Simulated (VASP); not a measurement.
# LuHg in VASP: further runs

The runs below take LuHg through electric field gradients, with LDA.

All numbers are computed with VASP 6.6.1; they aren't measurements. Logs are shortened: lines on timing, memory, paths and dates and some standing lists are left out, and cuts for length are marked.

### Step 1. The cell of the first run

The structure is cubic, space group Pm-3m (No. 221). The conventional cell has a = 3.607 Å, b = 3.607 Å, c = 3.607 Å, α = 90.00°, β = 90.00°, γ = 90.00°. Within 4.1 Å of Lu (site symmetry m-3m) lie 8 Hg at 3.12 Å and 6 Lu at 3.61 Å. Hg (site symmetry m-3m) has 8 Lu at 3.12 Å and 6 Hg at 3.61 Å within 4.1 Å.

### Step 2. Electric field gradients, LDA

Input file INCAR:

```
PREC = Accurate ; ENCUT = 520
EDIFF = 1E-8 ; ISMEAR = -1
SIGMA = 0.05 ; LREAL = F
LASPH = T ; NELM = 60
ALGO = Normal ; ISIF = 2
LWAVE = F ; LCHARG = F
GGA = CA ; LEFG = T
NBANDS = 26
```

Input file KPOINTS:

```
regular mesh
0
Gamma
  10 10 10
```

Input file POSCAR:

```
LuHg
1.0
    3.6070000000      0.0000000000      0.0000000000
    0.0000000000      3.6070000000      0.0000000000
    0.0000000000      0.0000000000      3.6070000000
Lu Hg
1 1
Direct
    0.5000000000      0.5000000000      0.5000000000
    0.0000000000      0.0000000000      0.0000000000
```

Potentials or basis: VASP PAW PBE potentials, release 64 (Lu, Hg).

Command:

```sh
> cat potpaw_PBE.64/Lu/POTCAR potpaw_PBE.64/Hg/POTCAR > POTCAR
> mpirun -np 1 vasp_std > vasp.out
```

OUTCAR:

```text
PREC = Accurate
   ENCUT = 520
   EDIFF = 1E-8
   ISMEAR = -1
   LREAL = F
   LASPH = T
   NELM = 60
   ISIF = 2
   GGA = CA

 ion  position               nearest neighbor table
   1  0.500  0.500  0.500-   2 3.12   2 3.12   2 3.12   2 3.12   2 3.12   2 3.12   2 3.12   2 3.12

   2  0.000  0.000  0.000-   1 3.12   1 3.12   1 3.12   1 3.12   1 3.12   1 3.12   1 3.12   1 3.12

  LATTYP: Found a simple cubic cell.
 ALAT       =     3.6070000000

  Lattice vectors:

 A1 = (   3.6070000000,   0.0000000000,   0.0000000000)
 A2 = (   0.0000000000,   3.6070000000,   0.0000000000)
 A3 = (   0.0000000000,   0.0000000000,   3.6070000000)

Analysis of symmetry for initial positions (statically):
=====================================================================
 Subroutine PRICEL returns:
 Original cell was already a primitive cell.

 Routine SETGRP: Setting up the symmetry group for a
 simple cubic supercell.

 Subroutine GETGRP returns: Found 48 space group operations
 (whereof 48 operations were pure point group operations)
 out of a pool of 48 trial point group operations.

The static configuration has the point symmetry O_h .

Analysis of symmetry for dynamics (positions and initial velocities):
=====================================================================
 Subroutine PRICEL returns:
 Original cell was already a primitive cell.

 Routine SETGRP: Setting up the symmetry group for a
 simple cubic supercell.

 Subroutine GETGRP returns: Found 48 space group operations
 (whereof 48 operations were pure point group operations)
 out of a pool of 48 trial point group operations.

The dynamic configuration has the point symmetry O_h .

 Subroutine INISYM returns: Found 48 space group operations
 (whereof 48 operations are pure point group operations),
 and found     1 'primitive' translations

----------------------------------------------------------------------------------------

                                     Primitive cell

  volume of cell :      46.9287

  direct lattice vectors                    reciprocal lattice vectors
     3.607000000  0.000000000  0.000000000     0.277238703  0.000000000  0.000000000
     0.000000000  3.607000000  0.000000000     0.000000000  0.277238703  0.000000000
     0.000000000  0.000000000  3.607000000     0.000000000  0.000000000  0.277238703

  length of vectors
     3.607000000  3.607000000  3.607000000     0.277238703  0.277238703  0.277238703

  position of ions in fractional coordinates (direct lattice)
     0.500000000  0.500000000  0.500000000
     0.000000000  0.000000000  0.000000000

  ion indices of the primitive-cell ions
   primitive index   ion index
                 1           1
                 2           2

----------------------------------------------------------------------------------------

 KPOINTS: regular mesh

Automatic generation of k-mesh.
 Grid dimensions read from file:
 generate k-points for:   10   10   10

 Generating k-lattice:

  Cartesian coordinates                     Fractional coordinates (reciprocal lattice)
     0.027723870  0.000000000  0.000000000     0.100000000  0.000000000  0.000000000
     0.000000000  0.027723870  0.000000000     0.000000000  0.100000000  0.000000000
     0.000000000  0.000000000  0.027723870     0.000000000  0.000000000  0.100000000

  Length of vectors
     0.027723870  0.027723870  0.027723870

  Shift w.r.t. Gamma in fractional coordinates (k-lattice)
     0.000000000  0.000000000  0.000000000

 Subroutine IBZKPT returns following result:
 ===========================================

 Found     56 irreducible k-points:

 Following reciprocal coordinates:
            Coordinates               Weight
  0.000000  0.000000  0.000000      1.000000
  0.100000  0.000000  0.000000      6.000000
  0.200000  0.000000  0.000000      6.000000
  0.300000  0.000000  0.000000      6.000000
  0.400000  0.000000  0.000000      6.000000
  0.500000  0.000000  0.000000      3.000000
[... 16 lines left out ...]
  0.200000  0.100000  0.100000     24.000000
  0.300000  0.100000  0.100000     24.000000
 [... further k-points ...]
   k-points           NKPTS =     56   k-points in BZ     NKDIM =     56   number of bands    NBANDS=     26
   number of dos      NEDOS =    301   number of ions     NIONS =      2
   total plane-waves  NPLWV =  21952
   dimension x,y,z NGX =    28 NGY =   28 NGZ =   28
   dimension x,y,z NGXF=    56 NGYF=   56 NGZF=   56
   ions per type =               1   1
   NGX,Y,Z   is equivalent  to a cutoff of  12.91, 12.91, 12.91 a.u.
   NGXF,Y,Z  is equivalent  to a cutoff of  25.81, 25.81, 25.81 a.u.
 SYSTEM =  unknown system
   PREC   = accura    normal or accurate (medium, high low for compatibility)
   ISTART =      0    job   : 0-new  1-cont  2-samecut
   ICHARG =      2    charge: 1-file 2-atom 10-const
   ISPIN  =      1    spin polarized calculation?
   LNONCOLLINEAR =      F non collinear calculations
   LSORBIT =      F    spin-orbit coupling
   LASPH  =      T    aspherical Exc in radial PAW
   ENCUT  =  520.0 eV  38.22 Ry    6.18 a.u.   6.71  6.71  6.71*2*pi/ulx,y,z
   NELM   =     60;   NELMIN=  2; NELMDL= -5     # of ELM steps
   EDIFF  = 0.1E-07   stopping-criterion for ELM
   LREAL  =      F    real-space projection
   EDIFFG = 0.1E-06   stopping-criterion for IOM
   NSW    =      0    number of steps for IOM
   IBRION =     -1    ionic relax: 0-MD 1-quasi-New 2-CG
   NFREE  =      0    steps in history (QN), initial steepest desc. (CG)
   ISIF   =      2    stress and relaxation
   ISYM   =      2    0-nonsym 1-usesym 2-fastsym
   POTIM  = 0.5000    time-step for ionic-motion
   TEBEG  =    0.0;   TEEND  =   0.0 temperature during run
   PSTRESS=    0.0 pullay stress
   NELECT =      37.0000    total number of electrons
   NUPDOWN=      -1.0000    fix difference up-down
   EMIN   =  10.00;   EMAX   =-10.00  energy-range for DOS
   EFERMI =   0.00;   METHOD = LEGACY
   ISMEAR =    -1;   SIGMA  =   0.05  broadening in eV -4-tet -1-fermi 0-gaus
   EFERMI_NEDOS =   21; number of points for ismear=-14 and -15
   IALGO  =     38    algorithm
   IMIX   =      4    mixing-type and parameters
     AMIX     =   0.40;   BMIX     =  1.00
     AMIX_MAG =   1.60;   BMIX_MAG =  1.00
  volume/ion in A,a.u.               =      23.46       158.35
  Fermi-wavevector in a.u.,A,eV,Ry     =   1.512386  2.857995 31.120754  2.287311
  Thomas-Fermi vector in A             =   2.622317
   LORBIT       =      0    0 simple, 1 ext, 2 COOP (PROOUT), +10 PAW based schemes
   GGA     = CA    functional components
   LHFCALC =     F    Hartree Fock is set to
   AEXX    =    0.0000 exact exchange contribution
   IVDW    =     0    specifies the selected vdW correction
   LEPSILON=     F    determine dielectric tensor
   LRPA    =     F    only Hartree local field effects (RPA)
 non-spin polarized calculation
  energy-cutoff  :      520.00
  volume of cell :       46.93
 maximum number of plane-waves:      1328
 NGX is ok and might be reduce to    28
   NGX = 13   NGY = 13   NGZ = 13

 number of electron      37.0000006 magnetization

 Free energy of the ion-electron system (eV)
  ---------------------------------------------------
  ext. energy  EPLUGINS =         0.00000000
  ---------------------------------------------------
  free energy    TOTEN  =        -7.29846269 eV

  energy without entropy =       -7.28681237  energy(sigma->0) =       -7.29263753

 E-fermi :   3.3411     XC(G=0): -11.6971

 val. band max:        3.2194365116   @ k =   0.5000   0.3000   0.1000
 cond. band min:       3.3565758551   @ k =   0.2000   0.2000   0.0000
 fundamental gap:      0.1371393434
 Fermi energy:         3.3411019002

 k-point     1 :       0.0000    0.0000    0.0000
  band No.  band energies     occupation
      1     -53.2508      2.00000
      2     -24.0275      2.00000
      3     -24.0275      2.00000
      4     -24.0275      2.00000
      5      -5.4837      2.00000
      6      -4.6661      2.00000
[... 18 lines left out ...]
     25       7.8702      0.00000
     26      10.4590      0.00000

 k-point     2 :       0.1000    0.0000    0.0000
  band No.  band energies     occupation
      1     -53.2503      2.00000
      2     -24.0461      2.00000
      3     -24.0263      2.00000
      4     -24.0263      2.00000
      5      -5.3305      2.00000
      6      -4.6515      2.00000
[... 630 lines left out ...]
 k-point    24 :       0.3000    0.1000    0.1000
  band No.  band energies     occupation
      1     -53.2460      2.00000
      2     -24.1487      2.00000
      3     -24.0352      2.00000
      4     -24.0343      2.00000
      5      -4.4888      2.00000
      6      -4.4417      2.00000
[... 18 lines left out ...]
     25      11.6413      0.00000
     26      14.2808      0.00000

 [... further k-points ...]

------------------------ aborting loop because EDIFF is reached ----------------------------------------

  FORCE on cell =-STRESS in cart. coord.  units (eV):
  Direction    XX          YY          ZZ          XY          YZ          ZX
  --------------------------------------------------------------------------------------
  -------------------------------------------------------------------------------------
  Total       -1.0626591     -1.0626591     -1.0626591     -0.0000000     -0.0000000      0.0000000
  in kB      -36.2799041    -36.2799041    -36.2799041     -0.0000000     -0.0000000      0.0000000
  external PRESSURE =     -36.2799041 kB  Pullay stress =       0.0000000 kB

 VOLUME and BASIS-vectors are now :
 -----------------------------------------------------------------------------
  energy-cutoff  :      520.00
  volume of cell :       46.93
      direct lattice vectors                 reciprocal lattice vectors
     3.607000000  0.000000000  0.000000000     0.277238703  0.000000000  0.000000000
     0.000000000  3.607000000  0.000000000     0.000000000  0.277238703  0.000000000
     0.000000000  0.000000000  3.607000000     0.000000000  0.000000000  0.277238703

 POSITION                                       TOTAL-FORCE (eV/Angst)
 -----------------------------------------------------------------------------------
      1.80350      1.80350      1.80350         0.000000      0.000000      0.000000
      0.00000      0.00000      0.00000         0.000000      0.000000      0.000000
 -----------------------------------------------------------------------------------
    total drift:                                0.000000      0.000000      0.000000

  FREE ENERGIE OF THE ION-ELECTRON SYSTEM (eV)
  ---------------------------------------------------
  free  energy   TOTEN  =        -7.2984626861 eV

  energy  without entropy=       -7.2868123732  energy(sigma->0) =       -7.29263753

 Electric field gradients (V/A^2)
---------------------------------------------------------------------
 ion       V_xx      V_yy      V_zz      V_xy      V_xz      V_yz
---------------------------------------------------------------------
   1       0.000     0.000    -0.000     0.000    -0.000    -0.000
   2      -0.000    -0.000     0.000    -0.000     0.000    -0.000
---------------------------------------------------------------------

 Electric field gradients after diagonalization (V/A^2)
 (convention: |V_zz| > |V_xx| > |V_yy|)
----------------------------------------------------------------------
 ion       V_xx      V_yy      V_zz     asymmetry (V_yy - V_xx)/ V_zz
----------------------------------------------------------------------
   1       0.000     0.000    -0.000       0.083
   2       0.000    -0.000    -0.000       1.398
----------------------------------------------------------------------

           NMR quadrupolar parameters

 Cq : quadrupolar parameter    Cq=e*Q*V_zz/h
 eta: asymmetry parameters     (V_yy - V_xx)/ V_zz
 Q  : nuclear electric quadrupole moment in mb (millibarn)
----------------------------------------------------------------------
 ion       Cq(MHz)       eta       Q (mb)
----------------------------------------------------------------------
   1      -0.000       0.083       1.000
   2      -0.000       1.398       1.000
----------------------------------------------------------------------
```

Run time: 55 s. Hardware: 1 thread of Intel Xeon Platinum 8375C at 2.90GHz (Ice Lake), shared host; peak memory 0.2 GiB.

Results:

* Free energy: -7.2985 eV
* Pressure: -3.6 GPa
* Band gap on the k mesh: zero (an odd number of electrons rules out a gap without spin polarisation)
* Largest electric field gradient by atom: under 0.05 V/Å² on every atom

Caveat: the cell stands under tension; the PAW data sets were made with another functional, which shifts forces and pressure a little; spin-orbit coupling is left out, which moves the levels of the heavy elements.

(Continued in part 2 of 2.)

The gap in the log of VASP goes by the Fermi energy; the results here count the filled bands.